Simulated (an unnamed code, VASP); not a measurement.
**MgGa15N16: VASP beside the unnamed code**

One calculation is typed for both programs; each brings its own data sets and cutoff. How far apart do they land? The structure shown is the end of the VASP relaxation below.

Method: plane waves, with VASP 6.6.1 beside it; single point at PBEsol, in the unnamed code.

**1. The structure**

The cell holds 32 atoms: 1 Mg, 15 Ga and 16 N. Cell: a = 6.435 Å, b = 6.435 Å, c = 10.473 Å, α = 90.0°, β = 90.0°, γ = 120.0°. It derives from GaN. Nearest the centre at fractional (0.333, 0.167, 0.250): Mg1 at 0.01 Å, N29 at 2.00 Å, N25 at 2.01 Å, N27 at 2.01 Å, N17 at 2.05 Å, Ga14 at 3.20 Å, Ga10 at 3.20 Å, Ga12 at 3.20 Å. The cell carries charge −1.

Coordinates:

```cif
data_structure
_symmetry_space_group_name_H-M 'P 1'
_symmetry_Int_Tables_number 1
_cell_length_a 6.4346
_cell_length_b 6.4346
_cell_length_c 10.4726
_cell_angle_alpha 90.000
_cell_angle_beta 90.000
_cell_angle_gamma 120.000
_cell_volume 375.52
loop_
_atom_site_label
_atom_site_type_symbol
_atom_site_fract_x
_atom_site_fract_y
_atom_site_fract_z
_atom_site_occupancy
Mg1 Mg 0.33304 0.16647 0.25031 1
Ga2 Ga 0.33303 0.16626 0.74933 1
Ga3 Ga 0.32822 0.66407 0.24719 1
Ga4 Ga 0.33340 0.66653 0.74976 1
Ga5 Ga 0.83554 0.17145 0.24726 1
Ga6 Ga 0.83283 0.16601 0.74988 1
Ga7 Ga 0.83554 0.66416 0.24729 1
Ga8 Ga 0.83291 0.66649 0.74978 1
Ga9 Ga 0.16697 0.33199 0.49938 1
Ga10 Ga 0.16606 0.33376 0.00163 1
Ga11 Ga 0.16693 0.83475 0.49926 1
Ga12 Ga 0.16608 0.83225 0.00164 1
Ga13 Ga 0.66418 0.33200 0.49939 1
Ga14 Ga 0.66767 0.33388 0.00166 1
Ga15 Ga 0.66607 0.83304 0.49725 1
Ga16 Ga 0.66654 0.83325 0.00130 1
N17 N 0.33272 0.16628 0.44575 1
N18 N 0.33323 0.16649 0.93725 1
N19 N 0.33204 0.66590 0.43786 1
N20 N 0.33447 0.66719 0.93694 1
N21 N 0.83313 0.16700 0.43790 1
N22 N 0.83262 0.16534 0.93703 1
N23 N 0.83304 0.66588 0.43791 1
N24 N 0.83255 0.66717 0.93693 1
N25 N 0.16328 0.33630 0.18618 1
N26 N 0.16570 0.33358 0.68894 1
N27 N 0.16320 0.82682 0.18618 1
N28 N 0.16571 0.83165 0.68882 1
N29 N 0.67275 0.33648 0.18623 1
N30 N 0.66764 0.33361 0.68889 1
N31 N 0.66643 0.83324 0.18909 1
N32 N 0.66637 0.83303 0.68651 1
```

**2. VASP: relaxation, PBEsol**

This run makes the geometry at which the two programs are then compared.

Lines of VASP's logs that name or quote its potential files are left out.

File INCAR:

```
SYSTEM = MgGa15N16
PREC = Normal
ENCUT = 400
EDIFF = 1E-05
NELM = 120
ISMEAR = 0
SIGMA = 0.05
LREAL = Auto
ALGO = Fast
GGA = PS
NELECT = 128
NBANDS = 88
LORBIT = 11
LWAVE = True
LCHARG = .FALSE.
NCORE = 8
IBRION = 2
NSW = 50
ISIF = 2
EDIFFG = -0.03
POTIM = 0.4
MAXMIX = 40
ISYM = 0
```

File POSCAR:

```
MgGa15N16
1.0
    6.4346212988      0.0000000000      0.0000000000
   -3.2173106494      5.5725455084      0.0000000000
    0.0000000000      0.0000000000     10.4725957030
Mg Ga N
1 15 16
Direct
    0.3371561500      0.1710898800      0.2505336600
    0.3333333300      0.1666666700      0.7495870800
    0.3323941400      0.6697951400      0.2506314400
    0.3333333300      0.6666666700      0.7495870800
    0.8294612600      0.1657896400      0.2482059900
    0.8333333300      0.1666666700      0.7495870800
    0.8289955600      0.6652820600      0.2496104000
    0.8333333300      0.6666666700      0.7495870800
    0.1489416900      0.3231637600      0.4990864300
    0.1652733700      0.3344834900      0.0002096300
    0.1735473200      0.8273467300      0.4985053900
    0.1779314100      0.8368148800      0.0014865000
    0.6598339900      0.3244608600      0.5000668000
    0.6638711700      0.3267258400      0.9976299000
    0.6666666700      0.8333333300      0.4995870800
    0.6666666700      0.8333333300      0.9995870800
    0.3385003700      0.1714643000      0.4388320300
    0.3314879500      0.1706055400      0.9364764800
    0.3333333300      0.6666666700      0.4379129200
    0.3333333300      0.6666666700      0.9379129200
    0.8333333300      0.1666666700      0.4379129200
    0.8333333300      0.1666666700      0.9379129200
    0.8333333300      0.6666666700      0.4379129200
    0.8333333300      0.6666666700      0.9379129200
    0.1649112900      0.3373830700      0.1886389500
    0.1666666700      0.3333333300      0.6879129200
    0.1649537000      0.8309332000      0.1901339300
    0.1666666700      0.8333333300      0.6879129200
    0.6726169100      0.3369928700      0.1860788700
    0.6666666700      0.3333333300      0.6879129200
    0.6666666700      0.8333333300      0.1879129200
    0.6666666700      0.8333333300      0.6879129200
```

File KPOINTS:

```
Automatic mesh
0
Gamma
2 2 1
0 0 0
```

PAW data sets: Mg, Ga and N (PBE family, release 64).

Launch:

```console
$ mpirun -np 8 vasp_std
```

Numbers of over 12 decimals in the logs are rounded to 6 here.

The log of the run:

```text
[banner, memory and clock lines left out]
running    8 mpi-ranks, on    1 nodes
[...]
|                                                                             |
|           W    W    AA    RRRRR   N    N  II  N    N   GGGG   !!!           |
|           W    W   A  A   R    R  NN   N  II  NN   N  G    G  !!!           |
|           W    W  A    A  R    R  N N  N  II  N N  N  G       !!!           |
|           W WW W  AAAAAA  RRRRR   N  N N  II  N  N N  G  GGG   !            |
|           WW  WW  A    A  R   R   N   NN  II  N   NN  G    G                |
|           W    W  A    A  R    R  N    N  II  N    N   GGGG   !!!           |
|                                                                             |
|     For optimal performance we recommend to set                             |
|       NCORE = 2 up to number-of-cores-per-socket                            |
|     NCORE specifies how many cores store one orbital (NPAR=cpu/NCORE).      |
|     This setting can greatly improve the performance of VASP for DFT.       |
[...]
RMM:  15    -0.202566592746E+03   -0.21163E-05   -0.32876E-05   504   0.140E-02
   1 F= -.20256659E+03 E0= -.20256659E+03  d E =-.202567E+03
[... from here on, the cycles between the ionic steps are left out ...]
  11 F= -.20306435E+03 E0= -.20306435E+03  d E =-.173048E-02
  12 F= -.20306501E+03 E0= -.20306501E+03  d E =-.656746E-03
  13 F= -.20306502E+03 E0= -.20306502E+03  d E =-.662646E-03
  14 F= -.20306536E+03 E0= -.20306536E+03  d E =-.340183E-03
  15 F= -.20306536E+03 E0= -.20306536E+03  d E =-.347223E-03
  16 F= -.20306551E+03 E0= -.20306551E+03  d E =-.148248E-03
  17 F= -.20306552E+03 E0= -.20306552E+03  d E =-.157037E-03
  18 F= -.20306569E+03 E0= -.20306569E+03  d E =-.171558E-03
  19 F= -.20306569E+03 E0= -.20306569E+03  d E =-.171255E-03
  20 F= -.20306571E+03 E0= -.20306571E+03  d E =-.201416E-04
  21 F= -.20306576E+03 E0= -.20306576E+03  d E =-.638339E-04
  22 F= -.20306580E+03 E0= -.20306580E+03  d E =-.405119E-04
  23 F= -.20306581E+03 E0= -.20306581E+03  d E =-.483824E-04
  24 F= -.20306581E+03 E0= -.20306581E+03  d E =-.948525E-05
  25 F= -.20306583E+03 E0= -.20306583E+03  d E =-.282656E-04
  26 F= -.20306584E+03 E0= -.20306584E+03  d E =-.307878E-04
  27 F= -.20306583E+03 E0= -.20306583E+03  d E =-.260310E-04
[...]
reached required accuracy - stopping structural energy minimisation
 writing wavefunctions
```

OUTCAR, selected parts (step 2):

```text
  Total        4.5662232      4.5231181      2.2208968     -0.0395841      0.0072694      0.0240419
  in kB       19.4821446     19.2982335      9.4756281     -0.1688887      0.0310153      0.1025768
  external PRESSURE =      16.0853354 kB  Pullay stress =       0.0000000 kB

 POSITION                                       TOTAL-FORCE (eV/Angst)
 -----------------------------------------------------------------------------------
      1.60743      0.92764      2.62144         0.002362      0.002363     -0.002650
      1.60800      0.92649      7.84745        -0.005480     -0.001561      0.010882
     -0.02456      3.70058      2.58868        -0.000380     -0.005585     -0.000186
      0.00086      3.71427      7.85191         0.002274     -0.004566     -0.012819
      4.82478      0.95542      2.58944        -0.007261      0.003762     -0.005369
      4.82483      0.92511      7.85318        -0.000658      0.000913     -0.001313
      3.23958      3.70106      2.58977        -0.003131     -0.008270     -0.003052
      3.21513      3.71403      7.85215         0.001663      0.001820      0.003361
      0.00624      1.85004      5.22978        -0.002566     -0.000649      0.003610
     -0.00529      1.85991      0.01708         0.013356      0.008987      0.006162
     -1.61151      4.65167      5.22851         0.000655      0.004013     -0.001870
     -1.60893      4.63775      0.01719         0.005349     -0.002954      0.001921
      3.20560      1.85009      5.22990        -0.003047     -0.008551      0.002179
      3.22202      1.86055      0.01738        -0.001518     -0.009348      0.004179
[...]
-----------------------------------------------------------------------------------
    total drift:                                0.008080      0.010082     -0.141010

  FREE ENERGIE OF THE ION-ELECTRON SYSTEM (eV)
  ---------------------------------------------------
  free  energy   TOTEN  =      -203.0658313688 eV

  energy  without entropy=     -203.0658313688  energy(sigma->0) =     -203.06583137

 reached required accuracy - stopping structural energy minimisation

[... 3 further parts left out ...]
[key lines of the parts left out:]
E-fermi :   3.1498
```

The cell is charged against a uniform background. The gap is read on the k-mesh alone, so it is an upper bound where the band edges lie off the mesh. The PAW data sets were made with PBE, which is usual practice but a small mismatch for other functionals. The data set Ga keeps the semicore shell frozen, which is cheaper and a little less accurate.

(Continued in part 2 of 2.)

[Lines on the potential files, build, host, timing and source positions are cut from VASP's logs without a mark.]

[Logs are printed without paths, hosts, clocks, repeated set-up lines and the standing remarks that a program may print on its own settings, such as how far it seeks lower states.]

[Hosts, paths, dates, database ids (printed as entryN), source tags and the programs' standing remarks are cut or masked in the printed files.]
